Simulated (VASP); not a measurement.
# MgSc2Se4: structure and properties in VASP, part 6 of 8

What structure does MgSc2Se4 take at this level, and what are its properties? The start is a computed cell from the Materials Project.

VASP 6.6.1; PBEsol; plane waves and PAW (Mg, Sc_sv, Se).

So far, gap on the k-mesh (eV): step 2 (relaxing cell and atoms (PBEsol)) 0.993; step 3 (second relaxation) 0.993; step 4 (single point with fields (PBEsol)) 0.993; step 6 (total and projected DOS (PBEsol)) 0.994; step 7 (field gradients at the nuclei (PBEsol)) 0.993.

## 8. Optical spectrum (PBEsol)

LOPTICS sums transitions from filled to empty bands. The mesh is finer than in the run before. NBANDS is raised for it.

File INCAR:

```
SYSTEM = MgSc2Se4
PREC = Accurate
ENCUT = 400
EDIFF = 1E-06
NELM = 100
ISMEAR = 0
SIGMA = 0.05
LREAL = .FALSE.
ALGO = Normal
GGA = PS
NBANDS = 160
LASPH = .TRUE.
LORBIT = 11
LWAVE = .FALSE.
LCHARG = .FALSE.
KPAR = 8
LOPTICS = .TRUE.
NEDOS = 1500
CSHIFT = 0.1
```

File POSCAR:

```
MgSc2Se4
1.0
    0.0000000000      5.5479961736      5.5479961736
    5.5479961736      0.0000000000      5.5479961736
    5.5479961736      5.5479961736      0.0000000000
Mg Sc Se
2 4 8
Direct
    0.2500000000      0.2500000000      0.2500000000
    0.0000000000      0.0000000000      0.0000000000
    0.1250000000      0.6250000000      0.6250000000
    0.6250000000      0.1250000000      0.6250000000
    0.6250000000      0.6250000000      0.1250000000
    0.6250000000      0.6250000000      0.6250000000
    0.8515504643      0.3828165152      0.3828165152
    0.3828165152      0.8515504643      0.3828165152
    0.3828165152      0.3828165152      0.8515504643
    0.3828165152      0.3828165152      0.3828165152
    0.3984495357      0.8671834848      0.8671834848
    0.8671834848      0.3984495357      0.8671834848
    0.8671834848      0.8671834848      0.3984495357
    0.8671834848      0.8671834848      0.8671834848
```

File KPOINTS:

```
Automatic mesh
0
Gamma
5 5 5
0 0 0
```

Potentials, in the order of the species: Mg, Sc_sv and Se (PBE family, release 64).

Started as:

```sh
$ mpirun -np 8 vasp_std
```

The program printed:

```text
[... set-up lines as in an earlier step ...]
 entering main loop
       N       E                     dE             d eps       ncg     rms          rms(c)
DAV:   1     0.915378234857E+03    0.91538E+03   -0.28426E+04  3272   0.446E+02
DAV:   2    -0.806629930944E+01   -0.92344E+03   -0.84152E+03  3304   0.173E+02
DAV:   3    -0.884236300148E+02   -0.80357E+02   -0.76700E+02  3864   0.581E+01
DAV:   4    -0.917150384756E+02   -0.32914E+01   -0.32662E+01  4864   0.131E+01
DAV:   5    -0.917781819703E+02   -0.63143E-01   -0.63124E-01  4776   0.177E+00    0.175E+01
DAV:   6    -0.830999926107E+02    0.86782E+01   -0.35352E+00  4808   0.114E+01    0.660E+00
DAV:   7    -0.827095094518E+02    0.39048E+00   -0.10521E+00  4776   0.209E+00    0.387E+00
DAV:   8    -0.826598573660E+02    0.49652E-01   -0.99307E-02  4928   0.123E+00    0.117E+00
DAV:   9    -0.826582463129E+02    0.16111E-02   -0.31531E-02  4800   0.109E+00    0.585E-01
DAV:  10    -0.826571668516E+02    0.10795E-02   -0.12996E-02  4504   0.902E-01    0.462E-01
DAV:  11    -0.826516582877E+02    0.55086E-02   -0.35226E-03  4544   0.437E-01    0.103E-01
DAV:  12    -0.826517823013E+02   -0.12401E-03   -0.82207E-04  4640   0.699E-02    0.378E-02
DAV:  13    -0.826518307496E+02   -0.48448E-04   -0.25518E-05  3536   0.123E-02    0.251E-02
DAV:  14    -0.826518291257E+02    0.16239E-05   -0.15305E-05  4784   0.229E-02    0.108E-02
DAV:  15    -0.826518288227E+02    0.30304E-06   -0.25127E-06  4616   0.551E-03
   1 F= -.82651829E+02 E0= -.82651829E+02  d E =-.809399E-11
 optical routines
 imaginary and real dielectric function
 recalculating local potential from charge density
 direction            1
 direction            2
 direction            3
```

Run time: 3.1 min. Hardware: 8 MPI ranks of AMD EPYC 7R43, shared host; peak memory 5.1 GiB.

Parts of OUTCAR (step 8):

```text
   k-points           NKPTS =     10   k-points in BZ     NKDIM =     10   number of bands    NBANDS=    160

   NELECT =      96.0000    total number of electrons

 E-fermi :   2.6729

 k-point     1 :       0.0000    0.0000    0.0000
  band No.  band energies     occupation
    ...
     44       1.4418      2.00000
     45       1.4418      2.00000
     46       2.4593      2.00000
     47       2.4593      2.00000
     48       2.4593      2.00000
     49       3.4526      0.00000
     50       3.7334      0.00000
     51       3.7334      0.00000
     52       4.5777      0.00000
     53       4.5777      0.00000
    ...

  Total       -0.0155962     -0.0155962     -0.0155962      0.0000000      0.0000000      0.0000000
  in kB       -0.0731628     -0.0731628     -0.0731628      0.0000000      0.0000000      0.0000000
  external PRESSURE =      -0.0731628 kB  Pullay stress =       0.0000000 kB

 POSITION                                       TOTAL-FORCE (eV/Angst)
 -----------------------------------------------------------------------------------
      2.77400      2.77400      2.77400        -0.000000     -0.000000     -0.000000
      0.00000      0.00000      0.00000        -0.000000     -0.000000     -0.000000
      6.93500      4.16100      4.16100        -0.000000     -0.000000     -0.000000
      4.16100      6.93500      4.16100        -0.000000     -0.000000     -0.000000
      4.16100      4.16100      6.93500        -0.000000     -0.000000     -0.000000
      6.93500      6.93500      6.93500        -0.000000     -0.000000     -0.000000
      4.24773      6.84826      6.84826         0.000781     -0.000781     -0.000781
      6.84826      4.24773      6.84826        -0.000781      0.000781     -0.000781
      6.84826      6.84826      4.24773        -0.000781     -0.000781      0.000781
      4.24773      4.24773      4.24773         0.000781      0.000781      0.000781
      9.62226      7.02173      7.02173        -0.000781      0.000781      0.000781
      7.02173      9.62226      7.02173         0.000781     -0.000781      0.000781
      7.02173      7.02173      9.62226         0.000781      0.000781     -0.000781
      9.62226      9.62226      9.62226        -0.000781     -0.000781     -0.000781
 -----------------------------------------------------------------------------------
    total drift:                               -0.000000     -0.000000      0.000000

  FREE ENERGIE OF THE ION-ELECTRON SYSTEM (eV)
  ---------------------------------------------------
  free  energy   TOTEN  =       -82.6518288227 eV

  energy  without entropy=      -82.6518288227  energy(sigma->0) =      -82.65182882

 plasma frequency squared (from intraband transitions) (eV^2)
  --------------------------------------------------------------------------------------
       0.000       0.000       0.000
       0.000       0.000      -0.000
       0.000       0.000       0.000

[... 8 parts as in an earlier step ...]

[... 8 further parts left out ...]
```

These are independent-particle spectra without excitons or local fields, and fine structure depends on the mesh and on CSHIFT.

This step gave:

```
SCF cycles                     : 15
bands                          : 160
irreducible k-points           : 10
free energy (TOTEN)            : -82.6518 eV
Fermi energy                   : 2.673 eV
pressure                       : -0.007316 GPa
gap on the k-mesh              : 0.9933 eV
least direct gap on the k-mesh : 0.9933 eV
```

The imaginary dielectric function, xx has structure finer than the step of the table below, so its rows give means over 0.5 eV, whole bins alone (the curve runs from 0 to 25.0 eV). Peaks (eV: height): 2.36: 9.78, 4.43: 10.7.

The imaginary dielectric function, xx by photon energy; means over each step:

photon energy (eV), imaginary dielectric function, xx and a bar:
```
      0.5        0.1 
      1.0        0.2 #
      1.5        0.8 ##
      2.0        3.3 ##########
      2.5        8.8 ##########################
      3.0        6.4 ###################
      3.5        5.6 ################
      4.0        8.0 ########################
      4.5       10.2 ##############################
      5.0        8.5 #########################
      5.5        7.7 ######################
      6.0        6.5 ###################
      6.5        4.6 #############
      7.0        4.6 #############
      7.5        4.6 #############
      8.0        4.4 #############
      8.5        3.6 ###########
      9.0        3.9 ###########
      9.5        4.0 ############
     10.0        3.0 #########
     10.5        2.6 ########
     11.0        2.3 #######
     11.5        1.9 ######
     12.0        1.7 #####
     12.5        1.4 ####
     13.0        1.0 ###
     13.5        1.0 ###
     14.0        0.8 ##
     14.5        0.8 ##
     15.0        0.6 ##
     15.5        0.5 #
     16.0        0.4 #
     16.5        0.4 #
     17.0        0.4 #
     17.5        0.3 #
     18.0        0.3 #
     18.5        0.3 #
     19.0        0.3 #
     19.5        0.3 #
     20.0        0.2 
     20.5        0.2 
     21.0        0.2 
     21.5        0.1 
     22.0        0.1 
     22.5        0.1 
     23.0        0.1 
     23.5        0.1 
     24.0        0.1 
     24.5        0.0
```

The real dielectric function, xx by photon energy:

| photon energy (eV) | real dielectric function, xx |
| --- | --- |
| 0.0 | 8.65 |
| 0.5 | 8.81 |
| 1.0 | 9.38 |
| 1.5 | 10.7 |
| 2.0 | 13.2 |
| 2.5 | 8.68 |
| 3.0 | 5.70 |
| 3.5 | 7.13 |
| 4.0 | 7.97 |
| 4.5 | 3.97 |
| 5.0 | 1.41 |
| 5.5 | 1.48 |
| 6.0 | -1.35 |
| 6.5 | 0.00938 |
| 7.0 | 0.514 |
| 7.5 | 0.347 |
| 8.0 | -0.622 |
| 8.5 | -0.478 |
| 9.0 | -0.102 |
| 9.5 | -0.928 |
| 10.0 | -1.37 |
| 10.5 | -1.14 |
| 11.0 | -1.05 |
| 11.5 | -1.19 |
| 12.0 | -1.20 |
| 12.5 | -1.09 |
| 13.0 | -0.948 |
| 13.5 | -0.734 |
| 14.0 | -0.554 |
| 14.5 | -0.424 |
| 15.0 | -0.466 |
| 15.5 | -0.280 |
| 16.0 | -0.193 |
| 16.5 | -0.106 |
| 17.0 | 0.00311 |
| 17.5 | 0.0608 |
| 18.0 | 0.135 |
| 18.5 | 0.155 |
| 19.0 | 0.197 |
| 19.5 | 0.225 |
| 20.0 | 0.273 |
| 20.5 | 0.311 |
| 21.0 | 0.356 |
| 21.5 | 0.401 |
| 22.0 | 0.451 |
| 22.5 | 0.471 |
| 23.0 | 0.498 |
| 23.5 | 0.532 |
| 24.0 | 0.572 |
| 24.5 | 0.613 |

The mean of ε2 over directions passes 5 % of its top at 1.44 eV, against a least direct gap of 0.99 eV on this mesh, so the first direct transitions are weak, forbidden or few.

## 9. Volume scan with PBEsol, volume scale 0.94

An equation of state needs energies on both sides of the minimum, all on one mesh and cutoff.

Changes to INCAR since step 8:

```diff
@@ -10,3 +10,3 @@
 GGA = PS
-NBANDS = 160
+NBANDS = 62
 LASPH = .TRUE.
@@ -16,4 +16,2 @@
 KPAR = 8
-LOPTICS = .TRUE.
-NEDOS = 1500
-CSHIFT = 0.1
+ISIF = 2
```

Changes to POSCAR since step 8:

```diff
@@ -2,5 +2,5 @@
 1.0
-    0.0000000000      5.5479961736      5.5479961736
-    5.5479961736      0.0000000000      5.5479961736
-    5.5479961736      5.5479961736      0.0000000000
+    0.0000000000      5.4347399829      5.4347399829
+    5.4347399829      0.0000000000      5.4347399829
+    5.4347399829      5.4347399829      0.0000000000
 Mg Sc Se
```

File KPOINTS:

```
Automatic mesh
0
Gamma
4 4 4
0 0 0
```

Started as:

```sh
$ mpirun -np 8 vasp_std
```

The program printed:

```text
[... set-up lines as in an earlier step ...]
 entering main loop
       N       E                     dE             d eps       ncg     rms          rms(c)
DAV:   1     0.123502729400E+04    0.12350E+04   -0.34913E+04  1040   0.116E+03
DAV:   2     0.105879791259E+03   -0.11291E+04   -0.10992E+04  1120   0.481E+02
DAV:   3    -0.780926093424E+02   -0.18397E+03   -0.17173E+03  1656   0.176E+02
DAV:   4    -0.905553447235E+02   -0.12463E+02   -0.12368E+02  1600   0.567E+01
DAV:   5    -0.908033004720E+02   -0.24796E+00   -0.24728E+00  1600   0.117E+01    0.190E+01
DAV:   6    -0.828203915775E+02    0.79829E+01   -0.25473E+01  1560   0.293E+01    0.787E+00
DAV:   7    -0.824044312537E+02    0.41596E+00   -0.18457E+00  1416   0.603E+00    0.378E+00
DAV:   8    -0.823566139971E+02    0.47817E-01   -0.34838E-01  1464   0.248E+00    0.990E-01
DAV:   9    -0.823579749635E+02   -0.13610E-02   -0.55347E-02  1528   0.140E+00    0.445E-01
DAV:  10    -0.823574894726E+02    0.48549E-03   -0.14466E-02  1472   0.829E-01    0.268E-01
DAV:  11    -0.823575000038E+02   -0.10531E-04   -0.45595E-03  1496   0.463E-01    0.583E-02
DAV:  12    -0.823575279284E+02   -0.27925E-04   -0.40006E-04  1432   0.111E-01    0.511E-02
DAV:  13    -0.823575877650E+02   -0.59837E-04   -0.27806E-04  1512   0.789E-02    0.781E-02
DAV:  14    -0.823575654443E+02    0.22321E-04   -0.10289E-04  1488   0.650E-02    0.417E-02
DAV:  15    -0.823575623130E+02    0.31313E-05   -0.14078E-05  1280   0.187E-02    0.691E-03
DAV:  16    -0.823575630044E+02   -0.69140E-06   -0.11191E-06   800   0.658E-03
   1 F= -.82357563E+02 E0= -.82357563E+02  d E =-.428474E-13
```

Elapsed: 38 s, on 8 MPI ranks; peak memory 3 GiB.

Parts of OUTCAR (step 9):

```text
   ENCUT  =  400.0 eV  29.40 Ry    5.42 a.u.  12.53 12.53 12.53*2*pi/ulx,y,z

   NELECT =      96.0000    total number of electrons

 E-fermi :   3.2231

 k-point     1 :       0.0000    0.0000    0.0000
  band No.  band energies     occupation
    ...
     44       1.8696      2.00000
     45       1.8696      2.00000
     46       2.9774      2.00000
     47       2.9774      2.00000
     48       2.9774      2.00000
     49       3.8930      0.00000
     50       4.1511      0.00000
     51       4.1511      0.00000
     52       5.1055      0.00000
     53       5.1055      0.00000
    ...

  Total        9.3600514      9.3600514      9.3600514     -0.0000000      0.0000000     -0.0000000
  in kB       46.7113594     46.7113594     46.7113594     -0.0000000      0.0000000     -0.0000000
  external PRESSURE =      46.7113594 kB  Pullay stress =       0.0000000 kB

 POSITION                                       TOTAL-FORCE (eV/Angst)
 -----------------------------------------------------------------------------------
      2.71737      2.71737      2.71737         0.000000      0.000000      0.000000
      0.00000      0.00000      0.00000         0.000000      0.000000      0.000000
      6.79342      4.07605      4.07605         0.000000      0.000000      0.000000
      4.07605      6.79342      4.07605         0.000000      0.000000      0.000000
      4.07605      4.07605      6.79342         0.000000      0.000000      0.000000
      6.79342      6.79342      6.79342         0.000000      0.000000      0.000000
      4.16102      6.70846      6.70846        -0.147598      0.147598      0.147598
      6.70846      4.16102      6.70846         0.147598     -0.147598      0.147598
      6.70846      6.70846      4.16102         0.147598      0.147598     -0.147598
      4.16102      4.16102      4.16102        -0.147598     -0.147598     -0.147598
      9.42583      6.87839      6.87839         0.147598     -0.147598     -0.147598
      6.87839      9.42583      6.87839        -0.147598      0.147598     -0.147598
      6.87839      6.87839      9.42583        -0.147598     -0.147598      0.147598
      9.42583      9.42583      9.42583         0.147598      0.147598      0.147598
 -----------------------------------------------------------------------------------
    total drift:                               -0.000000     -0.000000      0.000000

  FREE ENERGIE OF THE ION-ELECTRON SYSTEM (eV)
  ---------------------------------------------------
  free  energy   TOTEN  =       -82.3575630044 eV

  energy  without entropy=      -82.3575630044  energy(sigma->0) =      -82.35756300

[... 4 parts as in an earlier step ...]

[... 12 further parts left out ...]
```

The scan keeps the cell's shape and the fractional positions fixed.

This step gave:

| Quantity | Value |
| --- | --- |
| SCF cycles | 16 |
| bands | 62 |
| irreducible k-points | 8 |
| free energy (TOTEN) | -82.3576 eV |
| Fermi energy | 3.223 eV |
| pressure | 4.671 GPa |
| gap on the k-mesh | 0.9156 eV |
| least direct gap on the k-mesh | 0.9156 eV |

Force by atom:

| atom | x (eV/Å) | y (eV/Å) | z (eV/Å) | size |
| --- | --- | --- | --- | --- |
| Mg1 | 0.000 | 0.000 | 0.000 | 0.000 |
| Mg2 | 0.000 | 0.000 | 0.000 | 0.000 |
| Sc3 | 0.000 | 0.000 | 0.000 | 0.000 |
| Sc4 | 0.000 | 0.000 | 0.000 | 0.000 |
| Sc5 | 0.000 | 0.000 | 0.000 | 0.000 |
| Sc6 | 0.000 | 0.000 | 0.000 | 0.000 |
| Se7 | -0.148 | 0.148 | 0.148 | 0.256 |
| Se8 | 0.148 | -0.148 | 0.148 | 0.256 |
| Se9 | 0.148 | 0.148 | -0.148 | 0.256 |
| Se10 | -0.148 | -0.148 | -0.148 | 0.256 |
| Se11 | 0.148 | -0.148 | -0.148 | 0.256 |
| Se12 | -0.148 | 0.148 | -0.148 | 0.256 |
| Se13 | -0.148 | -0.148 | 0.148 | 0.256 |
| Se14 | 0.148 | 0.148 | 0.148 | 0.256 |

The pressure here is 4.67 GPa.

(Part 6 of 8 ends here.)

[Lines on the potential files, build, host, timing and source positions are cut from VASP's logs without a mark.]

[Logs are printed without paths, hosts, clocks, repeated set-up lines and the standing remarks that a program may print on its own settings, such as how far it seeks lower states.]

[Hosts, paths, dates, database ids (printed as entryN), source tags and the programs' standing remarks are cut or masked in the printed files.]

[A measured line is paired with the nearest computed mode of its activity, which favours agreement.]

[In band tables of VASP the shares of atoms and orbitals are scaled to a sum of 1 inside the atoms' spheres.]
